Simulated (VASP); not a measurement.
# LaTe (Fm-3m) in VASP: a series of runs

LaTe is run at these levels: PBEsol; tasks: single point.

Everything below comes from runs of VASP 6.6.1. Logs are shortened: lines on timing, memory, paths and dates and some standing lists are left out, and cuts for length are marked.

## (1) The cell of the first run

Symmetry: Fm-3m, No. 225, cubic system. Conventional cell: a = 6.436 Å, b = 6.436 Å, c = 6.436 Å, α = 90.00°, β = 90.00°, γ = 90.00°. La (site symmetry m-3m) has 6 Te at 3.22 Å within 4.2 Å. Within 4.2 Å of Te (site symmetry m-3m) lie 6 La at 3.22 Å.

## (2) Single point, PBEsol

INCAR

```
PREC     = Accurate       # precision mode
ENCUT    = 500            # plane-wave cutoff, eV
EDIFF    = 1E-6           # SCF threshold, eV
ISMEAR   = -1             # smearing method
SIGMA    = 0.1            # smearing width, eV
LREAL    = False          # projectors in reciprocal space
LASPH    = True           # aspherical terms in the spheres
NELM     = 200            # most SCF steps
ALGO     = Normal         # electronic algorithm
ISIF     = 2              # what is computed and relaxed
LWAVE    = False          # write WAVECAR
LCHARG   = False          # write CHGCAR
GGA      = PS             # functional
NBANDS   = 16             # bands
GGA_COMPAT= False        
LMAXMIX  = 6              # l up to which the mixer works
```

KPOINTS

```
regular mesh
0
Gamma
  7 7 7
```

POSCAR

```
LaTe
1.0
    0.0000000000      3.2180000000      3.2180000000
    3.2180000000      0.0000000000      3.2180000000
    3.2180000000      3.2180000000      0.0000000000
La Te
1 1
Direct
    0.0000000000      0.0000000000      0.0000000000
    0.5000000000      0.5000000000      0.5000000000
```

Potentials or basis: VASP PAW PBE potentials, release 64 (La, Te).

Launch:

```console
$ cat potpaw_PBE.64/La/POTCAR potpaw_PBE.64/Te/POTCAR > POTCAR
$ mpirun -np 1 vasp_std > vasp.out
```

OUTCAR:

```text
PREC = Accurate
   ENCUT = 500
   EDIFF = 1E-6
   ISMEAR = -1
   LREAL = False
   LASPH = True
   NELM = 200
   ISIF = 2
   GGA = PS

 ion  position               nearest neighbor table
   1  0.000  0.000  0.000-   2 3.22   2 3.22   2 3.22   2 3.22   2 3.22   2 3.22
   2  0.500  0.500  0.500-   1 3.22   1 3.22   1 3.22   1 3.22   1 3.22   1 3.22

  LATTYP: Found a face centered cubic cell.
 ALAT       =     6.4360000000

  Lattice vectors:

 A1 = (   0.0000000000,   3.2180000000,   3.2180000000)
 A2 = (   3.2180000000,   0.0000000000,   3.2180000000)
 A3 = (   3.2180000000,   3.2180000000,   0.0000000000)

Analysis of symmetry for initial positions (statically):
=====================================================================
 Subroutine PRICEL returns:
 Original cell was already a primitive cell.

 Routine SETGRP: Setting up the symmetry group for a
 face centered cubic supercell.

 Subroutine GETGRP returns: Found 48 space group operations
 (whereof 48 operations were pure point group operations)
 out of a pool of 48 trial point group operations.

The static configuration has the point symmetry O_h .

Analysis of symmetry for dynamics (positions and initial velocities):
=====================================================================
 Subroutine PRICEL returns:
 Original cell was already a primitive cell.

 Routine SETGRP: Setting up the symmetry group for a
 face centered cubic supercell.

 Subroutine GETGRP returns: Found 48 space group operations
 (whereof 48 operations were pure point group operations)
 out of a pool of 48 trial point group operations.

The dynamic configuration has the point symmetry O_h .

 Subroutine INISYM returns: Found 48 space group operations
 (whereof 48 operations are pure point group operations),
 and found     1 'primitive' translations

----------------------------------------------------------------------------------------

                                     Primitive cell

  volume of cell :      66.6482

  direct lattice vectors                    reciprocal lattice vectors
     0.000000000  3.218000000  3.218000000    -0.155376010  0.155376010  0.155376010
     3.218000000  0.000000000  3.218000000     0.155376010 -0.155376010  0.155376010
     3.218000000  3.218000000  0.000000000     0.155376010  0.155376010 -0.155376010

  length of vectors
     4.550939244  4.550939244  4.550939244     0.269119144  0.269119144  0.269119144

  position of ions in fractional coordinates (direct lattice)
     0.000000000  0.000000000  0.000000000
     0.500000000  0.500000000  0.500000000

  ion indices of the primitive-cell ions
   primitive index   ion index
                 1           1
                 2           2

----------------------------------------------------------------------------------------

 KPOINTS: regular mesh

Automatic generation of k-mesh.
 Grid dimensions read from file:
 generate k-points for:    7    7    7

 Generating k-lattice:

  Cartesian coordinates                     Fractional coordinates (reciprocal lattice)
    -0.022196573  0.022196573  0.022196573     0.142857143  0.000000000  0.000000000
     0.022196573 -0.022196573  0.022196573     0.000000000  0.142857143  0.000000000
     0.022196573  0.022196573 -0.022196573     0.000000000  0.000000000  0.142857143

  Length of vectors
     0.038445592  0.038445592  0.038445592

  Shift w.r.t. Gamma in fractional coordinates (k-lattice)
     0.000000000  0.000000000  0.000000000

 Subroutine IBZKPT returns following result:
 ===========================================

 Found     20 irreducible k-points:

 Following reciprocal coordinates:
            Coordinates               Weight
  0.000000  0.000000  0.000000      1.000000
  0.142857  0.000000  0.000000      8.000000
  0.285714  0.000000  0.000000      8.000000
  0.428571  0.000000  0.000000      8.000000
  0.142857  0.142857  0.000000      6.000000
  0.285714  0.142857  0.000000     24.000000
[... 12 lines left out ...]
 -0.428571  0.428571  0.142857     24.000000
 -0.285714  0.428571  0.142857     24.000000
   k-points           NKPTS =     20   k-points in BZ     NKDIM =     20   number of bands    NBANDS=     16
   number of dos      NEDOS =    301   number of ions     NIONS =      2
   total plane-waves  NPLWV =  46656
   dimension x,y,z NGX =    36 NGY =   36 NGZ =   36
   dimension x,y,z NGXF=    72 NGYF=   72 NGZF=   72
   ions per type =               1   1
   NGX,Y,Z   is equivalent  to a cutoff of  13.15, 13.15, 13.15 a.u.
   NGXF,Y,Z  is equivalent  to a cutoff of  26.30, 26.30, 26.30 a.u.
 SYSTEM =  unknown system
   PREC   = accura    normal or accurate (medium, high low for compatibility)
   ISTART =      0    job   : 0-new  1-cont  2-samecut
   ICHARG =      2    charge: 1-file 2-atom 10-const
   ISPIN  =      1    spin polarized calculation?
   LNONCOLLINEAR =      F non collinear calculations
   LSORBIT =      F    spin-orbit coupling
   LASPH  =      T    aspherical Exc in radial PAW
   ENCUT  =  500.0 eV  36.75 Ry    6.06 a.u.   8.30  8.30  8.30*2*pi/ulx,y,z
   NELM   =    200;   NELMIN=  2; NELMDL= -5     # of ELM steps
   EDIFF  = 0.1E-05   stopping-criterion for ELM
   LREAL  =      F    real-space projection
   EDIFFG = 0.1E-04   stopping-criterion for IOM
   NSW    =      0    number of steps for IOM
   IBRION =     -1    ionic relax: 0-MD 1-quasi-New 2-CG
   NFREE  =      0    steps in history (QN), initial steepest desc. (CG)
   ISIF   =      2    stress and relaxation
   ISYM   =      2    0-nonsym 1-usesym 2-fastsym
   POTIM  = 0.5000    time-step for ionic-motion
   TEBEG  =    0.0;   TEEND  =   0.0 temperature during run
   PSTRESS=    0.0 pullay stress
   NELECT =      17.0000    total number of electrons
   NUPDOWN=      -1.0000    fix difference up-down
   EMIN   =  10.00;   EMAX   =-10.00  energy-range for DOS
   EFERMI =   0.00;   METHOD = LEGACY
   ISMEAR =    -1;   SIGMA  =   0.10  broadening in eV -4-tet -1-fermi 0-gaus
   EFERMI_NEDOS =   21; number of points for ismear=-14 and -15
   IALGO  =     38    algorithm
   IMIX   =      4    mixing-type and parameters
     AMIX     =   0.40;   BMIX     =  1.00
     AMIX_MAG =   1.60;   BMIX_MAG =  1.00
  volume/ion in A,a.u.               =      33.32       224.88
  Fermi-wavevector in a.u.,A,eV,Ry     =   1.038234  1.961977 14.666116  1.077929
  Thomas-Fermi vector in A             =   2.172708
   LORBIT       =      0    0 simple, 1 ext, 2 COOP (PROOUT), +10 PAW based schemes
   GGA     = PS    functional components
   LHFCALC =     F    Hartree Fock is set to
   AEXX    =    0.0000 exact exchange contribution
   IVDW    =     0    specifies the selected vdW correction
   LEPSILON=     F    determine dielectric tensor
   LRPA    =     F    only Hartree local field effects (RPA)
 non-spin polarized calculation
  energy-cutoff  :      500.00
  volume of cell :       66.65
 maximum number of plane-waves:      1716
 NGX is ok and might be reduce to    36
   NGX = 17   NGY = 17   NGZ = 17

 number of electron      16.9999999 magnetization

 Free energy of the ion-electron system (eV)
  ---------------------------------------------------
  ext. energy  EPLUGINS =         0.00000000
  ---------------------------------------------------
  free energy    TOTEN  =       -12.08526451 eV

  energy without entropy =      -12.03631941  energy(sigma->0) =      -12.06079196

 E-fermi :   8.2389     XC(G=0):  -9.6817

 val. band max:        8.2369720539   @ k =   0.1429   0.0000   0.0000
 cond. band min:       8.3137968625   @ k =   0.4286   0.1429   0.0000
 fundamental gap:      0.0768248086
 Fermi energy:         8.2389470094

 k-point     1 :       0.0000    0.0000    0.0000
  band No.  band energies     occupation
      1     -25.1941      2.00000
      2      -8.8583      2.00000
      3      -8.8583      2.00000
      4      -8.8583      2.00000
      5      -4.1011      2.00000
      6       5.9324      2.00000
[... 8 lines left out ...]
     15       9.7576      0.00000
     16       9.8226      0.00000

 k-point     2 :       0.1429    0.0000    0.0000
  band No.  band energies     occupation
      1     -25.1898      2.00000
      2      -8.9605      2.00000
      3      -8.8611      2.00000
      4      -8.8611      2.00000
      5      -3.8975      2.00000
      6       5.1097      2.00000
[... 8 lines left out ...]
     15       9.8253      0.00000
     16       9.8498      0.00000

 k-point     3 :       0.2857    0.0000    0.0000
  band No.  band energies     occupation
      1     -25.1802      2.00000
      2      -9.1698      2.00000
      3      -8.8672      2.00000
      4      -8.8672      2.00000
      5      -3.4357      2.00000
      6       3.8649      2.00000
[... 8 lines left out ...]
     15       9.8311      0.00000
     16       9.9655      0.00000

 k-point     4 :       0.4286    0.0000    0.0000
  band No.  band energies     occupation
      1     -25.1724      2.00000
      2      -9.3219      2.00000
      3      -8.8720      2.00000
      4      -8.8720      2.00000
      5      -3.0479      2.00000
      6       3.0730      2.00000
[... 8 lines left out ...]
     15       9.8358      0.00000
     16      10.2950      0.00000
[... 248 lines left out ...]
 k-point    18 :      -0.4286    0.2857    0.1429
  band No.  band energies     occupation
      1     -25.1674      2.00000
      2      -9.2107      2.00000
      3      -8.9898      2.00000
      4      -8.9172      2.00000
      5      -3.3016      2.00000
      6       3.6551      2.00000
[... 8 lines left out ...]
     15       9.7841      0.00000
     16      10.1473      0.00000

 k-point    19 :      -0.4286    0.4286    0.1429
  band No.  band energies     occupation
      1     -25.1647      2.00000
      2      -9.1392      2.00000
      3      -9.0031      2.00000
      4      -8.9813      2.00000
      5      -3.5416      2.00000
      6       4.2971      2.00000
[... 8 lines left out ...]
     15       9.7844      0.00000
     16      10.0986      0.00000

 k-point    20 :      -0.2857    0.4286    0.1429
  band No.  band energies     occupation
      1     -25.1641      2.00000
      2      -9.1070      2.00000
      3      -9.0767      2.00000
      4      -8.9673      2.00000
      5      -3.4347      2.00000
      6       4.0955      2.00000
[... 8 lines left out ...]
     15       9.7871      0.00000
     16      10.1433      0.00000

------------------------ aborting loop because EDIFF is reached ----------------------------------------

  FORCE on cell =-STRESS in cart. coord.  units (eV):
  Direction    XX          YY          ZZ          XY          YZ          ZX
  --------------------------------------------------------------------------------------
  -------------------------------------------------------------------------------------
  Total       -0.5006531     -0.5006531     -0.5006531      0.0000000      0.0000000      0.0000000
  in kB      -12.0353686    -12.0353686    -12.0353686      0.0000000      0.0000000      0.0000000
  external PRESSURE =     -12.0353686 kB  Pullay stress =       0.0000000 kB

 VOLUME and BASIS-vectors are now :
 -----------------------------------------------------------------------------
  energy-cutoff  :      500.00
  volume of cell :       66.65
      direct lattice vectors                 reciprocal lattice vectors
     0.000000000  3.218000000  3.218000000    -0.155376010  0.155376010  0.155376010
     3.218000000  0.000000000  3.218000000     0.155376010 -0.155376010  0.155376010
     3.218000000  3.218000000  0.000000000     0.155376010  0.155376010 -0.155376010

 POSITION                                       TOTAL-FORCE (eV/Angst)
 -----------------------------------------------------------------------------------
      0.00000      0.00000      0.00000         0.000000     -0.000000      0.000000
      3.21800      3.21800      3.21800        -0.000000      0.000000     -0.000000
 -----------------------------------------------------------------------------------
    total drift:                                0.000000      0.000000      0.000000

  FREE ENERGIE OF THE ION-ELECTRON SYSTEM (eV)
  ---------------------------------------------------
  free  energy   TOTEN  =       -12.0852645136 eV

  energy  without entropy=      -12.0363194098  energy(sigma->0) =      -12.06079196
```

Run time: 14 s. Hardware: 1 thread of Intel Xeon 6975P-C (Granite Rapids), shared host; peak memory 0.21 GiB.

What came out:

* Free energy: -12.0853 eV
* Pressure: -1.2 GPa
* Band gap on the k mesh: zero (an odd number of electrons rules out a gap without spin polarisation)

Levels at points of the mesh, in eV from the Fermi level:
```csv
k point,band 6,band 7,band 8,band 9,band 10,band 11,band 12,band 13
"(0.00, 0.00, 0.00)",-2.31,-2.31,-2.31,-0.05,-0.05,-0.05,0.62,0.62
```

Caveat: the PAW data sets were made with another functional, which shifts forces and pressure a little; spin-orbit coupling is left out, which moves the levels of the heavy elements.

## (3) Single point, PBEsol

INCAR

```
SYSTEM = LaTe
PREC = Accurate
ENCUT = 500
EDIFF = 1E-6
ISMEAR = -1
SIGMA = 0.1
LREAL = .False.
LASPH = .True.
NELM = 200
ALGO = Normal
ISIF = 2
LWAVE = .False.
LCHARG = .False.
GGA = PS
NBANDS = 16
GGA_COMPAT = .False.
LMAXMIX = 6
```

KPOINTS

```
regular mesh
0
Gamma
  7 7 7
  0 0 0
```

POSCAR is that of step 2.

Potentials or basis: VASP PAW PBE potentials, release 64 (La, Te).

Launch:

```console
$ cat potpaw_PBE.64/La/POTCAR potpaw_PBE.64/Te/POTCAR > POTCAR
$ mpirun -np 1 vasp_std > vasp.out
```

It took 14 s on 1 thread of Intel Xeon 6975P-C (Granite Rapids), shared host; peak memory 0.22 GiB.

The run converged. Its results:

- Free energy: -12.0853 eV
- Pressure: -1.2 GPa
- Band gap on the k mesh: zero (an odd number of electrons rules out a gap without spin polarisation)

Levels at points of the mesh, in eV from the Fermi level:
```
           k point  band 7  band 8  band 9  band 10  band 11  band 12
(0.00, 0.00, 0.00)   -2.31   -2.31   -0.05    -0.05    -0.05     0.62
```

Caveat: the PAW data sets were made with another functional, which shifts forces and pressure a little; spin-orbit coupling is left out, which moves the levels of the heavy elements.
